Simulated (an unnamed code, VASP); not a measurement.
**MnAu2 in two plane-wave programs**

One calculation is typed for both programs; each brings its own data sets and cutoff. How far apart do they land? The cell comes out of the VASP series on this material, whose earlier steps may have relaxed, scaled or displaced it; both programs get it as it stands.

Main program and level: unnamed code; plane waves, with VASP 6.6.1 beside it; relaxation of cell and atoms at PBE.

### Step 1. Starting point

It takes space group I4/mmm (No. 139, tetragonal). Conventional cell: a = 3.395 Å, b = 3.395 Å, c = 8.777 Å, α = 90.00°, β = 90.00°, γ = 90.00°. Nearest to Au lie 5 Mn at 2.78 to 2.98 Å and 5 Au at 2.81 to 2.87 Å. Nearest to Mn lie 10 Au at 2.78 to 2.98 Å. Farther neighbours are not listed.

### Step 2. The unnamed code: relaxation of cell and atoms, PBE

The unnamed code runs on its default PAW (the set named soft_2) files.

The relaxed volume is the usual yardstick between codes: its relative difference is about their pressure difference at one cell divided by the bulk modulus.

Contents of input.yaml:

```yaml
crystal:
  lattice:
    - [-1.6975475654, 1.6975475654, 4.3886081038]
    - [1.6975475654, -1.6975475654, 4.3886081038]
    - [1.6975475654, 1.6975475654, -4.3886081038]
  atoms:
    - { symbol: Au, position: [0.3396681442, 0.3396681442, 0.0] }
    - { symbol: Au, position: [0.6603318558, 0.6603318558, 0.0] }
    - { symbol: Mn, position: [0.0, 0.0, 0.0], spin: 4.0 }
hamiltonian:
  xc: pbe
  pseudopotentials: { kind: paw }
magnetization:
  spin_polarized: true
kpoints:
  mp_grid: { grid: [14, 14, 14] }
scf:
  occupations: { method: methfessel_paxton, width: 0.15 }
relax:
  f_tol: 0.01
  max_steps: 60
  cell: { stress_tol: 0.05 }
output:
  forces: true
  stress: true
```

Launch:

```bash
$ dft run input.yaml --threads 4 --pin off --max-ram 9216MiB --backend cpu --events-out ev --progress --plain --runs-dir out
```

Numbers of over 12 decimals in the logs are rounded to 6 here.

What it wrote:

```text
basis.fft_grid_basis auto: the FFT boxes are laid along the combinations [[1, 0, 1], [0, 1, 1], [0, 0, 1]] of the cell's own vectors, 3.395, 3.395 and 5.002 Å long. The dense box has 24×24×36 points. Along the cell's own vectors, as sized, it would have 36×36×36, 2.25 times as many. Of the 16 symmetry operations that the crystal satisfies within crystal.symmetry.tolerance (time reversal apart; of a slab, those that k [...]
Engine: dft, aarch64-unknown-linux-gnu
Pseudopotentials: kind: paw
Pseudopotential: Au, paw, valence charge 19, recommended cutoff 420 eV (normal), Au.paw
Pseudopotential: Mn, paw, valence charge 15, recommended cutoff 420 eV (normal), Mn.paw
Functional definition: PBE
  parameter kappa = 0.804
  parameter beta = 0.066725
  exchange = pbe_x(kappa = kappa, mu = beta*pi^2/3)
  correlation = pbe_c(beta = beta)
Crystal: 3 atoms, lattice volume = 50.586 Å³
Basis set: ecut = 420 eV, 991 PW (Γ), FFT grids on a1+a3, a2+a3, a3, exchange–correlation on 48×48×72 points (8 copies of the dense FFT grid, shifted against one another)
Bands: 35, of which v1, the nominal top of the filled ones, is band 27 counted from 1 (26 counted from 0)
Symmetry: 16 space group operations
Space group: I4/mmm (ITA 139), of the structure as read, at distance tolerance 3.7e-5 Å
Magnetic group: BNS 139.531 (UNI 1191), of the structure as read, at distance tolerance 3.7e-5 Å
k-points: 244 of 2744
Non-local potential: Au, projectors of the file, l = 0: 3, l = 1: 2, l = 2: 2, l = 3: 1
Non-local potential: Mn, projectors of the file, l = 0: 3, l = 1: 2, l = 2: 3, l = 3: 1
PAW form: soft (Blöchl's): semilocal exchange-correlation on the pseudo side does not see the compensation charge
PAW one-centre angular grid: Au, 590 points (default); XC on 64 Gauss nodes
PAW one-centre angular grid: Mn, 590 points (default); XC on 64 Gauss nodes
Initial density: superposition of atomic densities (chi_scale 0.1, normalization cell, long waves kept (reshape's long-wave potential 0.00 eV rms))
Starting moments: Σ|m| = 4 μB on 1 of 3 sites
Initial wavefunctions: pseudopotential atomic-orbital guess
Functional: x = pbe(κ = 0.804, μ = 0.219515), c = pbe(β = 0.066725)
SCF iter   1: F=—  HF=-30201.620680 eV  |F-HF|=—  |Δ(HF+E_count)|=         —  Δρ=1.08e-1 (↑9.96e-2 ↓1.08e-1)  dr2=3.46e1  dr2_m=6.72e-2  M=3.753 μB ∫|m|=3.932 μB  β_m=0.30  ethr=3.10e-3  ⟨swp⟩=5.1  Hψ=57237  notcnv=0  defer=49
Mixer restart at iter 1: flushing history
preconditioner: auto → Kerker (q_TF=auto, 2.750 Å⁻¹)  [metal: Δε(μ)=0.010 eV  Ē_g=8.763 eV  σ=0.150 eV  W_gap=0.04  n_scr=14 (ndim 8)  ℏωp=28.1 eV  f_vac=0.000  D(μ)=1.75/eV (n_scr^D=10)]
spin=Collinear: Kerker preconditioning applied to the charge; magnetization (m = ρ↑ − ρ↓) channel mixes plain (no charge-response kernel on spin).
SCF iter   2: F=—  HF=-30199.387779 eV  |F-HF|=—  |Δ(HF+E_count)|=    2.23e0  Δρ=5.19e-2 (↑4.42e-2 ↓5.19e-2)  dr2=9.31e0  dr2_m=2.12e-2  M=3.858 μB ∫|m|=4.064 μB  β_m=0.42  ethr=3.10e-3  ⟨swp⟩=3.0  Hψ=34708  notcnv=0  defer=1219
SCF iter   3: F=—  HF=-30197.974486 eV  |F-HF|=—  |Δ(HF+E_count)|=    1.41e0  Δρ=1.51e-2 (↑1.51e-2 ↓1.42e-2)  dr2=1.05e0  dr2_m=5.45e-3  M=3.919 μB ∫|m|=4.159 μB  β_m=0.53  ethr=3.10e-3  ⟨swp⟩=2.8  Hψ=30777  notcnv=0  defer=1212
SCF iter   4: F=—  HF=-30197.739104 eV  |F-HF|=—  |Δ(HF+E_count)|=   2.35e-1  Δρ=1.05e-2 (↑8.17e-3 ↓1.05e-2)  dr2=1.23e-1  dr2_m=3.74e-3  M=3.967 μB ∫|m|=4.231 μB  β_m=0.68  ethr=1.99e-3  ⟨swp⟩=2.2  Hψ=23598  notcnv=0  defer=1245
SCF iter   5: F=—  HF=-30197.806956 eV  |F-HF|=—  |Δ(HF+E_count)|=         —  Δρ=9.18e-3 (↑2.07e-3 ↓9.18e-3)  dr2=4.35e-2  dr2_m=1.06e-2  M=4.036 μB ∫|m|=4.316 μB  β_m=0.68  ethr=2.33e-4  ⟨swp⟩=2.6  Hψ=33072  notcnv=0  defer=1265
Mixer restart at iter 5: flushing history
SCF iter   6: F=—  HF=-30197.818784 eV  |F-HF|=—  |Δ(HF+E_count)|=   1.18e-2  Δρ=3.59e-3 (↑3.59e-3 ↓3.54e-3)  dr2=2.83e-3  dr2_m=5.14e-3  M=4.046 μB ∫|m|=4.329 μB  β_m=0.84  ethr=8.21e-5  ⟨swp⟩=2.0  Hψ=24974  notcnv=0  defer=1265
SCF iter   7: F=—  HF=-30197.818223 eV  |F-HF|=—  |Δ(HF+E_count)|=   5.61e-4  Δρ=1.97e-3 (↑1.97e-3 ↓1.37e-3)  dr2=5.58e-3  dr2_m=5.59e-5  M=4.045 μB ∫|m|=4.328 μB  β_m=0.74  ethr=5.35e-6  ⟨swp⟩=2.0  Hψ=29567  notcnv=0  defer=1258
SCF iter   8: F=—  HF=-30197.816771 eV  |F-HF|=—  |Δ(HF+E_count)|=   1.45e-3  Δρ=7.07e-4 (↑7.07e-4 ↓4.98e-4)  dr2=3.99e-4  dr2_m=8.92e-6  M=4.048 μB ∫|m|=4.332 μB  β_m=0.87  ethr=5.35e-6  ⟨swp⟩=2.0  Hψ=30501  notcnv=0  defer=1256
SCF iter   9: F=—  HF=-30197.816936 eV  |F-HF|=—  |Δ(HF+E_count)|=   1.65e-4  Δρ=2.34e-4 (↑2.34e-4 ↓1.93e-4)  dr2=8.78e-5  dr2_m=5.90e-7  M=4.046 μB ∫|m|=4.331 μB  β_m=0.94  ethr=7.53e-7  ⟨swp⟩=1.8  Hψ=22512  notcnv=0  defer=1256
SCF iter  10: F=—  HF=-30197.811475 eV  |F-HF|=—  |Δ(HF+E_count)|=         —  Δρ=1.73e-4 (↑5.03e-5 ↓1.73e-4)  dr2=1.69e-5  dr2_m=3.71e-6  M=4.046 μB ∫|m|=4.333 μB  β_m=0.94  ethr=1.66e-7  ⟨swp⟩=2.4  Hψ=26136  notcnv=0  defer=1256
Mixer restart at iter 10: flushing history
iteration 10: the input's own smearing fills from here on; a Gaussian of 0.15 eV has filled iterations ahead of it
SCF iter  11: F=—  HF=-30197.811478 eV  |F-HF|=—  |Δ(HF+E_count)|=   3.39e-6  S|Δr|=    0.00e0  Δρ=1.49e-4 (↑1.49e-4 ↓6.97e-5)  dr2=2.05e-5  dr2_m=1.05e-6  M=4.046 μB ∫|m|=4.333 μB  β_m=0.81  ethr=3.19e-8  ⟨swp⟩=2.0  Hψ=24380  notcnv=0  defer=1256
SCF iter  12: F=—  HF=-30197.811476 eV  |F-HF|=—  |Δ(HF+E_count)|=   2.30e-6  S|Δr|=    0.00e0  Δρ=5.98e-5 (↑4.63e-5 ↓5.98e-5)  dr2=5.14e-6  dr2_m=5.85e-8  M=4.046 μB ∫|m|=4.333 μB  β_m=0.73  ethr=3.19e-8  ⟨swp⟩=2.0  Hψ=23969  notcnv=0  defer=1256
SCF iter  13: F=—  HF=-30197.811475 eV  |F-HF|=—  |Δ(HF+E_count)|=   7.97e-7  S|Δr|=    0.00e0  Δρ=1.95e-5 (↑9.94e-6 ↓1.95e-5)  dr2=4.48e-7  dr2_m=2.26e-8  M=4.046 μB ∫|m|=4.333 μB  β_m=0.86  ethr=9.69e-9  ⟨swp⟩=1.6  Hψ=17372  notcnv=0  defer=1256
SCF iter  14: F=-30197.811475 eV  HF=-30197.811475 eV  |F-HF|=3.44e-8  |Δ(HF+E_count)|=   4.88e-8  S|Δr|=    0.00e0  Δρ=6.35e-6 (↑4.16e-6 ↓6.35e-6)  dr2=5.75e-8  dr2_m=1.21e-9  M=4.046 μB ∫|m|=4.333 μB  ethr=1.89e-10  ⟨swp⟩=3.9  Hψ=49572  notcnv=0
SCF 1 converged in 14 iterations: F = -30197.811475 eV  dr2 = 5.75e-8
  greatest PAW one-centre occupation: 1.002 electrons in one spin orbital (limit 2), on the Mn atom at site 2 (counted from 0), in its partial waves of l = 1
relax step   1: F+E_penalty+E_count = -30197.81147480 eV  Δ(F+E_penalty+E_count) = +0.000e0 eV  max|allowed force component| = 2.511e-3 eV/Å  Δτ_max = 0.0000 Å  P = +0.293 GPa  Ω = 50.586 Å³  (14 SCF iters, dr2 threshold 1.00e-7 eV, accepted)
[...]
relax step   2: F+E_penalty+E_count = -30197.81133209 eV  Δ(F+E_penalty+E_count) = +1.427e-4 eV  max|allowed force component| = 1.017e-2 eV/Å  Δτ_max = 0.0015 Å  P = -0.334 GPa  Ω = 50.840 Å³  energy of the carried Pulay correction = -1.035e-4 eV  (6 SCF iters, dr2 threshold 2.95e-7 eV, rejected (line search))
[...]
relax step   3: F+E_penalty+E_count = -30197.81154407 eV  Δ(F+E_penalty+E_count) = -6.927e-5 eV  max|allowed force component| = 2.984e-4 eV/Å  Δτ_max = 0.0005 Å  P = +0.025 GPa  Ω = 50.693 Å³  energy of the carried Pulay correction = -4.352e-5 eV  (9 SCF iters, accepted)
[...]
relax step   4: F+E_penalty+E_count = -30197.81158975 eV  Δ(F+E_penalty+E_count) = -4.569e-5 eV  max|allowed force component| = 2.979e-4 eV/Å  Δτ_max = 0.0000 Å  P = +0.024 GPa  Ω = 50.693 Å³  stress off target by 4.74e-2 GPa  SCF on the basis re-selected at this cell (its energy is not comparable with the rows above)  (5 SCF iters)
basis re-selected at this cell: Δ(F+E_penalty+E_count) = -4.569e-5 eV, ΔP = -0.000 GPa vs the last step (what re-selecting the basis moved, of the pressure what is left beyond the Pulay correction that the steps carried, after the strain that the cell walked since its last selection, with what the two solves' SCF thresholds leave and, on support functions, any second-order correction that the steps lacked; it is no m [...]
SCF converged after 5 iterations
Stability not checked: this state was not tested for a lower state beside it, because cold or Methfessel-Paxton smearing, or corrected tetrahedra, fill the levels in a way that the test cannot read (fill_not_monotonic; see scf.lower_state_search)
Magnetization: 4.0495 μB (28.5247 up, 24.4753 down)
Absolute magnetization: 4.3404 μB (∫|ρ↑−ρ↓|, with the PAW one-centre terms)
Spin contamination: 0.1863 ħ² per cell (⟨S²⟩ above its minimum at these occupations)
Per-site moments (μB) at R_I (Å): [(0.053288, 1.148545), (0.053288, 1.148545), (3.911134, 1.148545)]
Free energy (F): -30197.811590 eV
Harris-Foulkes:  -30197.811590 eV  (|F-HF|=7.28e-12)
Internal energy: -30197.811868 eV  (E = F + TS)
E sigma→0 (E₀):  -30197.811659 eV
Entropy (-TS):   0.000278 eV (0.093 meV/atom)
Fermi energy:    18.171545 eV
--- Per-component energies (eV) ---
  E_band       = -708.386791
  E_kinetic    = 1508.551648
  E_local      = -5483.732332  (includes V_loc(G=0)·N_el)
  E_nonlocal   = 394.793539
  E_hartree    = 2296.759355
  E_xc         = -568.328721
  E_vxc        = -694.103429  (∫ρ·V_xc dr)
  E_paw        = -20716.956778  (= ΣΔE_a)
  E_vpaw       = -1027.418203  (= ΣTr[D̂ρ^β])
  E_aug_tail   = 0.002932  (compensation charges beyond the density's cutoff)
  E_ewald      = -7628.901511
  E_smearing   = 0.000278  (= −TS)
  E_closure    = 0.000000  (closes the sum)
  Σ components = -30197.811590   (vs F -30197.811590, Δ=0.00e0)
--- Forces (eV/Å), atoms counted from 1 ---
  atom   1  Au     0.00000000    -0.00000000     0.00029791
  atom   2  Au     0.00000000     0.00000000    -0.00029791
  atom   3  Mn    -0.00000000     0.00000000    -0.00000000
  max |Σ_I F_I| component: 1.04e-17 eV/Å
--- Stress (GPa, compression-positive) ---
        0.012725       0.000000       0.000000
        0.000000       0.012725      -0.000000
       -0.000000       0.000000       0.047428
  P = ⅓ Tr σ = 0.0243 GPa (0.243 kbar)
--- Relaxed structure (3 steps of the walk, 2 accepted, 1 SCFs on fresh bases) ---
  F+E_penalty+E_count = -30197.81158975 eV   max|allowed force component| = 2.979e-4 eV/Å   (the final SCF, on the basis selected at the relaxed cell)
  cell:  # Å, volume = 50.6925 Å³
    - [-1.698451, 1.698451, 4.393167]
    - [1.698451, -1.698451, 4.393167]
    - [1.698451, 1.698451, -4.393167]
  atoms:
    - { symbol: Au, position: [0.339724, 0.339724, 0] }
    - { symbol: Au, position: [0.660276, 0.660276, 0] }
    - { symbol: Mn, position: [0, 0, 0] }
```

Run time: 47 s. Hardware: 4 threads of Arm Neoverse V1, shared host; peak memory 0.83 GiB.

(Part 1 of 2 ends here.)

[Lines on the potential files, build, host, timing and source positions are cut from VASP's logs without a mark.]

[Logs are printed without paths, hosts, clocks, repeated set-up lines and the standing remarks that a program may print on its own settings, such as how far it seeks lower states.]

[Hosts, paths, dates, database ids (printed as entryN), source tags and the programs' standing remarks are cut or masked in the printed files.]
